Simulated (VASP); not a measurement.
# SrIr2 (Fd-3m) in VASP: single point with PBEsol

Aim: the single point of SrIr2 with PBEsol.

All numbers are computed with VASP 6.6.1; they aren't measurements. Logs are shortened: lines on timing, memory, paths and dates and some standing lists are left out, and cuts for length are marked.

## 1. The cell of the first run

Symmetry: Fd-3m, No. 227, cubic system. Conventional cell: a = 7.700 Å, b = 7.700 Å, c = 7.700 Å, α = 90.00°, β = 90.00°, γ = 90.00°. Sr (site symmetry -43m) has 12 Ir at 3.19 Å and 4 Sr at 3.33 Å within 4.2 Å. Within 3.6 Å of Ir (site symmetry -3m) lie 6 Ir at 2.72 Å and 6 Sr at 3.19 Å.

## 2. Single point, PBEsol

Contents of INCAR:

```
SYSTEM = SrIr2
PREC = Accurate ; ENCUT = 520
EDIFF = 1E-7 ; ISMEAR = -1
SIGMA = 0.01 ; LREAL = .False.
LASPH = .True. ; NELM = 100
ALGO = Normal ; ISIF = 2
LWAVE = .False. ; LCHARG = .False.
GGA = PS ; NBANDS = 37
```

Contents of KPOINTS:

```
Automatic mesh
0
Gamma
  5 5 5
  0 0 0
```

Contents of POSCAR:

```
SrIr2
1.0
    0.0000000000      3.8500000000      3.8500000000
    3.8500000000      0.0000000000      3.8500000000
    3.8500000000      3.8500000000      0.0000000000
Sr Ir
2 4
Direct
    0.0000000000      0.0000000000      0.0000000000
    0.2500000000      0.2500000000      0.2500000000
    0.6250000000      0.6250000000      0.6250000000
    0.1250000000      0.6250000000      0.6250000000
    0.6250000000      0.6250000000      0.1250000000
    0.6250000000      0.1250000000      0.6250000000
```

Potentials or basis: VASP PAW PBE potentials, release 64 (Sr_sv, Ir).

On the command line:

```
cat potpaw_PBE.64/Sr_sv/POTCAR potpaw_PBE.64/Ir/POTCAR > POTCAR
mpirun -np 1 vasp_std > vasp.out
```

OUTCAR:

```text
SYSTEM = SrIr2
   PREC = Accurate
   ENCUT = 520
   EDIFF = 1E-7
   ISMEAR = -1
   LREAL = .False.
   LASPH = .True.
   NELM = 100
   ISIF = 2
   GGA = PS

 ion  position               nearest neighbor table
   1  0.000  0.000  0.000-   3 3.19   5 3.19   6 3.19   3 3.19   4 3.19   5 3.19   3 3.19   4 3.19
                             6 3.19   4 3.19   5 3.19   6 3.19   2 3.33   2 3.33   2 3.33   2 3.33
   2  0.250  0.250  0.250-   4 3.19   5 3.19   6 3.19   3 3.19   4 3.19   6 3.19   3 3.19   4 3.19
                             5 3.19   3 3.19   5 3.19   6 3.19   1 3.33   1 3.33   1 3.33   1 3.33
   3  0.625  0.625  0.625-   4 2.72   5 2.72   6 2.72   5 2.72   6 2.72   4 2.72   1 3.19   2 3.19
                             1 3.19   2 3.19   1 3.19   2 3.19
   4  0.125  0.625  0.625-   3 2.72   5 2.72   6 2.72   3 2.72   5 2.72   6 2.72   2 3.19   1 3.19
                             1 3.19   2 3.19   2 3.19   1 3.19
   5  0.625  0.625  0.125-   3 2.72   3 2.72   4 2.72   6 2.72   6 2.72   4 2.72   1 3.19   2 3.19
                             1 3.19   2 3.19   1 3.19   2 3.19
   6  0.625  0.125  0.625-   3 2.72   5 2.72   3 2.72   4 2.72   5 2.72   4 2.72   2 3.19   1 3.19
                             2 3.19   2 3.19   1 3.19   1 3.19

  LATTYP: Found a face centered cubic cell.
 ALAT       =     7.7000000000

  Lattice vectors:

 A1 = (   0.0000000000,   3.8500000000,   3.8500000000)
 A2 = (   3.8500000000,   0.0000000000,   3.8500000000)
 A3 = (   3.8500000000,   3.8500000000,   0.0000000000)

Analysis of symmetry for initial positions (statically):
=====================================================================
 Subroutine PRICEL returns:
 Original cell was already a primitive cell.

 Routine SETGRP: Setting up the symmetry group for a
 face centered cubic supercell.

 Subroutine GETGRP returns: Found 48 space group operations
 (whereof 24 operations were pure point group operations)
 out of a pool of 48 trial point group operations.

The static configuration has the point symmetry T_d .
 The point group associated with its full space group is O_h .

Analysis of symmetry for dynamics (positions and initial velocities):
=====================================================================
 Subroutine PRICEL returns:
 Original cell was already a primitive cell.

 Routine SETGRP: Setting up the symmetry group for a
 face centered cubic supercell.

 Subroutine GETGRP returns: Found 48 space group operations
 (whereof 24 operations were pure point group operations)
 out of a pool of 48 trial point group operations.

The dynamic configuration has the point symmetry T_d .
 The point group associated with its full space group is O_h .

 Subroutine INISYM returns: Found 48 space group operations
 (whereof 24 operations are pure point group operations),
 and found     1 'primitive' translations

----------------------------------------------------------------------------------------

                                     Primitive cell

  volume of cell :     114.1333

  direct lattice vectors                    reciprocal lattice vectors
     0.000000000  3.850000000  3.850000000    -0.129870130  0.129870130  0.129870130
     3.850000000  0.000000000  3.850000000     0.129870130 -0.129870130  0.129870130
     3.850000000  3.850000000  0.000000000     0.129870130  0.129870130 -0.129870130

  length of vectors
     5.444722215  5.444722215  5.444722215     0.224941663  0.224941663  0.224941663

  position of ions in fractional coordinates (direct lattice)
     0.000000000  0.000000000  0.000000000
     0.250000000  0.250000000  0.250000000
     0.625000000  0.625000000  0.625000000
     0.125000000  0.625000000  0.625000000
     0.625000000  0.625000000  0.125000000
     0.625000000  0.125000000  0.625000000

  ion indices of the primitive-cell ions
   primitive index   ion index
                 1           1
                 2           2
                 3           3
                 4           4
                 5           5
                 6           6

----------------------------------------------------------------------------------------

 KPOINTS: Automatic mesh

Automatic generation of k-mesh.
 Grid dimensions read from file:
 generate k-points for:    5    5    5

 Generating k-lattice:

  Cartesian coordinates                     Fractional coordinates (reciprocal lattice)
    -0.025974026  0.025974026  0.025974026     0.200000000  0.000000000  0.000000000
     0.025974026 -0.025974026  0.025974026     0.000000000  0.200000000  0.000000000
     0.025974026  0.025974026 -0.025974026     0.000000000  0.000000000  0.200000000

  Length of vectors
     0.044988333  0.044988333  0.044988333

  Shift w.r.t. Gamma in fractional coordinates (k-lattice)
     0.000000000  0.000000000  0.000000000

 Subroutine IBZKPT returns following result:
 ===========================================

 Found     10 irreducible k-points:

 Following reciprocal coordinates:
            Coordinates               Weight
  0.000000  0.000000  0.000000      1.000000
  0.200000  0.000000  0.000000      8.000000
  0.400000  0.000000  0.000000      8.000000
  0.200000  0.200000  0.000000      6.000000
  0.400000  0.200000  0.000000     24.000000
 -0.400000  0.200000  0.000000     24.000000
 -0.200000  0.200000  0.000000     12.000000
  0.400000  0.400000  0.000000      6.000000
 -0.400000  0.400000  0.000000     12.000000
 -0.400000  0.400000  0.200000     24.000000
   k-points           NKPTS =     10   k-points in BZ     NKDIM =     10   number of bands    NBANDS=     37
   number of dos      NEDOS =    301   number of ions     NIONS =      6
   total plane-waves  NPLWV =  64000
   dimension x,y,z NGX =    40 NGY =   40 NGZ =   40
   dimension x,y,z NGXF=    80 NGYF=   80 NGZF=   80
   ions per type =               2   4
   NGX,Y,Z   is equivalent  to a cutoff of  12.21, 12.21, 12.21 a.u.
   NGXF,Y,Z  is equivalent  to a cutoff of  24.43, 24.43, 24.43 a.u.
 SYSTEM =  SrIr2
   PREC   = accura    normal or accurate (medium, high low for compatibility)
   ISTART =      0    job   : 0-new  1-cont  2-samecut
   ICHARG =      2    charge: 1-file 2-atom 10-const
   ISPIN  =      1    spin polarized calculation?
   LNONCOLLINEAR =      F non collinear calculations
   LSORBIT =      F    spin-orbit coupling
   LASPH  =      T    aspherical Exc in radial PAW
   ENCUT  =  520.0 eV  38.22 Ry    6.18 a.u.  10.12 10.12 10.12*2*pi/ulx,y,z
   NELM   =    100;   NELMIN=  2; NELMDL= -5     # of ELM steps
   EDIFF  = 0.1E-06   stopping-criterion for ELM
   LREAL  =      F    real-space projection
   EDIFFG = 0.1E-05   stopping-criterion for IOM
   NSW    =      0    number of steps for IOM
   IBRION =     -1    ionic relax: 0-MD 1-quasi-New 2-CG
   NFREE  =      0    steps in history (QN), initial steepest desc. (CG)
   ISIF   =      2    stress and relaxation
   ISYM   =      2    0-nonsym 1-usesym 2-fastsym
   POTIM  = 0.5000    time-step for ionic-motion
   TEBEG  =    0.0;   TEEND  =   0.0 temperature during run
   PSTRESS=    0.0 pullay stress
   NELECT =      56.0000    total number of electrons
   NUPDOWN=      -1.0000    fix difference up-down
   EMIN   =  10.00;   EMAX   =-10.00  energy-range for DOS
   EFERMI =   0.00;   METHOD = LEGACY
   ISMEAR =    -1;   SIGMA  =   0.01  broadening in eV -4-tet -1-fermi 0-gaus
   EFERMI_NEDOS =   21; number of points for ismear=-14 and -15
   IALGO  =     38    algorithm
   IMIX   =      4    mixing-type and parameters
     AMIX     =   0.40;   BMIX     =  1.00
     AMIX_MAG =   1.60;   BMIX_MAG =  1.00
  volume/ion in A,a.u.               =      19.02       128.37
  Fermi-wavevector in a.u.,A,eV,Ry     =   1.291220  2.440051 22.684287  1.667248
  Thomas-Fermi vector in A             =   2.423003
   LORBIT       =      0    0 simple, 1 ext, 2 COOP (PROOUT), +10 PAW based schemes
   GGA     = PS    functional components
   LHFCALC =     F    Hartree Fock is set to
   AEXX    =    0.0000 exact exchange contribution
   IVDW    =     0    specifies the selected vdW correction
   LEPSILON=     F    determine dielectric tensor
   LRPA    =     F    only Hartree local field effects (RPA)
 non-spin polarized calculation
  energy-cutoff  :      520.00
  volume of cell :      114.13
 maximum number of plane-waves:      3119
   NGX = 21   NGY = 21   NGZ = 21

 number of electron      56.0000000 magnetization

 Free energy of the ion-electron system (eV)
  ---------------------------------------------------
  ext. energy  EPLUGINS =         0.00000000
  ---------------------------------------------------
  free energy    TOTEN  =       -44.29050568 eV

  energy without entropy =      -44.28535487  energy(sigma->0) =      -44.28793028

 E-fermi :   5.8993     XC(G=0): -12.0067

 val. band max:        5.8987611525   @ k =   0.4000   0.0000   0.0000
 cond. band min:       5.9185117461   @ k =  -0.4000   0.4000   0.2000
 fundamental gap:      0.0197505936
 Fermi energy:         5.8993242714

 k-point     1 :       0.0000    0.0000    0.0000
  band No.  band energies     occupation
      1     -28.0663      2.00000
      2     -27.8513      2.00000
      3     -10.4942      2.00000
      4     -10.4942      2.00000
      5     -10.4942      2.00000
      6      -9.9469      2.00000
[... 29 lines left out ...]
     36      10.5054      0.00000
     37      10.5054      0.00000

 k-point     2 :       0.2000    0.0000    0.0000
  band No.  band energies     occupation
      1     -28.0507      2.00000
      2     -27.8666      2.00000
      3     -10.5092      2.00000
      4     -10.5092      2.00000
      5     -10.4920      2.00000
      6      -9.9738      2.00000
[... 29 lines left out ...]
     36      10.2202      0.00000
     37      10.2202      0.00000
[... 278 lines left out ...]
     36      10.5843      0.00000
     37      10.6509      0.00000

 k-point    10 :      -0.4000    0.4000    0.2000
  band No.  band energies     occupation
      1     -27.9845      2.00000
      2     -27.9319      2.00000
      3     -10.6504      2.00000
      4     -10.6009      2.00000
      5     -10.3070      2.00000
      6     -10.1470      2.00000
[... 29 lines left out ...]
     36      10.0970      0.00000
     37      10.8091      0.00000

------------------------ aborting loop because EDIFF is reached ----------------------------------------

  FORCE on cell =-STRESS in cart. coord.  units (eV):
  Direction    XX          YY          ZZ          XY          YZ          ZX
  --------------------------------------------------------------------------------------
  -------------------------------------------------------------------------------------
  Total       -2.2649741     -2.2649741     -2.2649741     -0.0000000     -0.0000000      0.0000000
  in kB      -31.7952063    -31.7952063    -31.7952063     -0.0000000     -0.0000000      0.0000000
  external PRESSURE =     -31.7952063 kB  Pullay stress =       0.0000000 kB

 VOLUME and BASIS-vectors are now :
 -----------------------------------------------------------------------------
  energy-cutoff  :      520.00
  volume of cell :      114.13
      direct lattice vectors                 reciprocal lattice vectors
     0.000000000  3.850000000  3.850000000    -0.129870130  0.129870130  0.129870130
     3.850000000  0.000000000  3.850000000     0.129870130 -0.129870130  0.129870130
     3.850000000  3.850000000  0.000000000     0.129870130  0.129870130 -0.129870130

 POSITION                                       TOTAL-FORCE (eV/Angst)
 -----------------------------------------------------------------------------------
      0.00000      0.00000      0.00000         0.000000      0.000000      0.000000
      1.92500      1.92500      1.92500        -0.000000     -0.000000     -0.000000
      4.81250      4.81250      4.81250        -0.000000      0.000000      0.000000
      4.81250      2.88750      2.88750        -0.000000      0.000000      0.000000
      2.88750      2.88750      4.81250        -0.000000      0.000000      0.000000
      2.88750      4.81250      2.88750        -0.000000      0.000000      0.000000
 -----------------------------------------------------------------------------------
    total drift:                                0.000000      0.000000      0.000000

  FREE ENERGIE OF THE ION-ELECTRON SYSTEM (eV)
  ---------------------------------------------------
  free  energy   TOTEN  =       -44.2905056795 eV

  energy  without entropy=      -44.2853548714  energy(sigma->0) =      -44.28793028
```

It took 82 s on 1 thread of AMD EPYC 7R13, shared host; peak memory 0.22 GiB.

What came out:

```
Free energy            : -44.2905 eV
Pressure               : -3.2 GPa
Band gap on the k mesh : zero (band 28 reaches 6.73 eV, above the bottom of band 29 at 5.66 eV)
```

Caveat: the PAW data sets were made with another functional, which shifts forces and pressure a little; spin-orbit coupling is left out, which moves the levels of the heavy elements.
